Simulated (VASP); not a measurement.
A run of VASP 6.6.1:

The input GdSe.cif:

```cif
data_GdSe
_cell_length_a 5.77100000
_cell_length_b 5.77100000
_cell_length_c 5.77100000
_cell_angle_alpha 90.00000000
_cell_angle_beta 90.00000000
_cell_angle_gamma 90.00000000
_space_group_name_H-M_alt 'Fm-3m'
_space_group_name_Hall '-F 4 2 3'
_space_group_IT_number 225
loop_
_space_group_symop_operation_xyz
'x,y,z'
'-x,-y,-z'
'-y,x,z'
'y,-x,-z'
'-x,-y,z'
'x,y,-z'
'y,-x,z'
'-y,x,-z'
'x,-y,-z'
'-x,y,z'
'-y,-x,-z'
'y,x,z'
'-x,y,-z'
'x,-y,z'
'y,x,-z'
'-y,-x,z'
'z,x,y'
'-z,-x,-y'
'z,-y,x'
'-z,y,-x'
'z,-x,-y'
'-z,x,y'
'z,y,-x'
'-z,-y,x'
'-z,x,-y'
'z,-x,y'
'-z,-y,-x'
'z,y,x'
'-z,-x,y'
'z,x,-y'
'-z,y,x'
'z,-y,-x'
'y,z,x'
'-y,-z,-x'
'x,z,-y'
'-x,-z,y'
'-y,z,-x'
'y,-z,x'
'-x,z,y'
'x,-z,-y'
'-y,-z,x'
'y,z,-x'
'-x,-z,-y'
'x,z,y'
'y,-z,-x'
'-y,z,x'
'x,-z,y'
'-x,z,-y'
'x,y+1/2,z+1/2'
'-x,-y+1/2,-z+1/2'
'-y,x+1/2,z+1/2'
'y,-x+1/2,-z+1/2'
'-x,-y+1/2,z+1/2'
'x,y+1/2,-z+1/2'
'y,-x+1/2,z+1/2'
'-y,x+1/2,-z+1/2'
'x,-y+1/2,-z+1/2'
'-x,y+1/2,z+1/2'
'-y,-x+1/2,-z+1/2'
[... 41 lines left out ...]
'-x+1/2,-y,z+1/2'
'x+1/2,y,-z+1/2'
'y+1/2,-x,z+1/2'
'-y+1/2,x,-z+1/2'
'x+1/2,-y,-z+1/2'
'-x+1/2,y,z+1/2'
'-y+1/2,-x,-z+1/2'
'y+1/2,x,z+1/2'
'-x+1/2,y,-z+1/2'
'x+1/2,-y,z+1/2'
'y+1/2,x,-z+1/2'
'-y+1/2,-x,z+1/2'
'z+1/2,x,y+1/2'
'-z+1/2,-x,-y+1/2'
'z+1/2,-y,x+1/2'
'-z+1/2,y,-x+1/2'
'z+1/2,-x,-y+1/2'
'-z+1/2,x,y+1/2'
'z+1/2,y,-x+1/2'
'-z+1/2,-y,x+1/2'
'-z+1/2,x,-y+1/2'
'z+1/2,-x,y+1/2'
'-z+1/2,-y,-x+1/2'
'z+1/2,y,x+1/2'
'-z+1/2,-x,y+1/2'
'z+1/2,x,-y+1/2'
'-z+1/2,y,x+1/2'
'z+1/2,-y,-x+1/2'
'y+1/2,z,x+1/2'
'-y+1/2,-z,-x+1/2'
'x+1/2,z,-y+1/2'
'-x+1/2,-z,y+1/2'
'-y+1/2,z,-x+1/2'
'y+1/2,-z,x+1/2'
'-x+1/2,z,y+1/2'
'x+1/2,-z,-y+1/2'
'-y+1/2,-z,x+1/2'
'y+1/2,z,-x+1/2'
'-x+1/2,-z,-y+1/2'
'x+1/2,z,y+1/2'
'y+1/2,-z,-x+1/2'
'-y+1/2,z,x+1/2'
'x+1/2,-z,y+1/2'
'-x+1/2,z,-y+1/2'
'x+1/2,y+1/2,z'
'-x+1/2,-y+1/2,-z'
'-y+1/2,x+1/2,z'
'y+1/2,-x+1/2,-z'
'-x+1/2,-y+1/2,z'
'x+1/2,y+1/2,-z'
'y+1/2,-x+1/2,z'
'-y+1/2,x+1/2,-z'
'x+1/2,-y+1/2,-z'
'-x+1/2,y+1/2,z'
'-y+1/2,-x+1/2,-z'
'y+1/2,x+1/2,z'
'-x+1/2,y+1/2,-z'
'x+1/2,-y+1/2,z'
'y+1/2,x+1/2,-z'
'-y+1/2,-x+1/2,z'
'z+1/2,x+1/2,y'
'-z+1/2,-x+1/2,-y'
'z+1/2,-y+1/2,x'
'-z+1/2,y+1/2,-x'
'z+1/2,-x+1/2,-y'
'-z+1/2,x+1/2,y'
'z+1/2,y+1/2,-x'
'-z+1/2,-y+1/2,x'
'-z+1/2,x+1/2,-y'
'z+1/2,-x+1/2,y'
'-z+1/2,-y+1/2,-x'
'z+1/2,y+1/2,x'
'-z+1/2,-x+1/2,y'
'z+1/2,x+1/2,-y'
'-z+1/2,y+1/2,x'
'z+1/2,-y+1/2,-x'
'y+1/2,z+1/2,x'
'-y+1/2,-z+1/2,-x'
'x+1/2,z+1/2,-y'
'-x+1/2,-z+1/2,y'
'-y+1/2,z+1/2,-x'
'y+1/2,-z+1/2,x'
'-x+1/2,z+1/2,y'
'x+1/2,-z+1/2,-y'
'-y+1/2,-z+1/2,x'
'y+1/2,z+1/2,-x'
'-x+1/2,-z+1/2,-y'
'x+1/2,z+1/2,y'
'y+1/2,-z+1/2,-x'
'-y+1/2,z+1/2,x'
'x+1/2,-z+1/2,y'
'-x+1/2,z+1/2,-y'
loop_
_atom_site_label
_atom_site_type_symbol
_atom_site_symmetry_multiplicity
_atom_site_Wyckoff_symbol
_atom_site_fract_x
_atom_site_fract_y
_atom_site_fract_z
_atom_site_occupancy
Gd1 Gd 4 a 0.0000000000 0.0000000000 0.0000000000 1
Se1 Se 4 b 0.5000000000 0.0000000000 0.0000000000 1
```

Contents of POSCAR:

```
Gd Se
 1.0000000000000000
     5.7709999999999999    0.0000000000000000    0.0000000000000000
     0.0000000000000000    5.7709999999999999    0.0000000000000000
     0.0000000000000000    0.0000000000000000    5.7709999999999999
 Gd  Se 
   4   4
Cartesian
  0.0000000000000000  0.0000000000000000  0.0000000000000000
  0.0000000000000000  2.8855000000000000  2.8855000000000000
  2.8855000000000000  0.0000000000000000  2.8855000000000000
  2.8855000000000000  2.8855000000000000  0.0000000000000000
  2.8855000000000000  0.0000000000000000  0.0000000000000000
  0.0000000000000000  2.8855000000000000  0.0000000000000000
  0.0000000000000000  0.0000000000000000  2.8855000000000000
  2.8855000000000000  2.8855000000000000  2.8855000000000000
```

File INCAR.step1:

```
  PREC = Accurate
  ENCUT = 600
  EDIFF = 1E-6
  ISMEAR = -5
  SIGMA = 0.05
  LREAL = False
  LASPH = True
  NELM = 100
  ALGO = Fast
  ISIF = 2
  LWAVE = False
  LCHARG = True
  ISPIN = 2
  MAGMOM = 7 7 7 7 0 0 0 0
  LMAXMIX = 6
  GGA = PE
  IVDW = 1
  MAXMIX = 40
  ADDGRID = True
```

File KPOINTS.step1:

```
regular mesh
0
Gamma
  4 4 4
```

INCAR.step2

```
  PREC = Accurate
  ENCUT = 600
  EDIFF = 1E-6
  ISMEAR = -5
  SIGMA = 0.05
  LREAL = False
  LASPH = True
  NELM = 100
  ALGO = Fast
  ISIF = 2
  LWAVE = False
  LCHARG = False
  ISPIN = 2
  MAGMOM = 7 7 7 7 0 0 0 0
  LORBIT = 10
  LMAXMIX = 6
  GGA = PE
  IVDW = 1
  MAXMIX = 40
  ADDGRID = True
  NEDOS = 1001
  ICHARG = 11
```

File KPOINTS.step2:

```
regular mesh
0
Gamma
  6 6 6
```

Potentials or basis: VASP PAW PBE potentials, release 64 (Gd_3, Se), 4f in core.

Command:

```console
$ ase convert -i cif -o vasp GdSe.cif POSCAR
$ cat potpaw_PBE.64/Gd_3/POTCAR potpaw_PBE.64/Se/POTCAR > POTCAR
$ cp INCAR.step1 INCAR
$ cp KPOINTS.step1 KPOINTS
$ mpirun -np 1 vasp_std > vasp.out
$ cp INCAR.step2 INCAR
$ cp KPOINTS.step2 KPOINTS
$ mpirun -np 1 vasp_std > vasp.out
```

Hardware: 1 thread of Intel(R) Xeon(R) 6975P-C (Granite Rapids), on a shared host.

Problem. Estimate the wall time of this run.

Solution. Run time: 9.1 min on 1 thread of Intel(R) Xeon(R) 6975P-C (Granite Rapids), on a shared host, peak memory 0.81 GiB. Counts: scf iterations 9, k points 20.
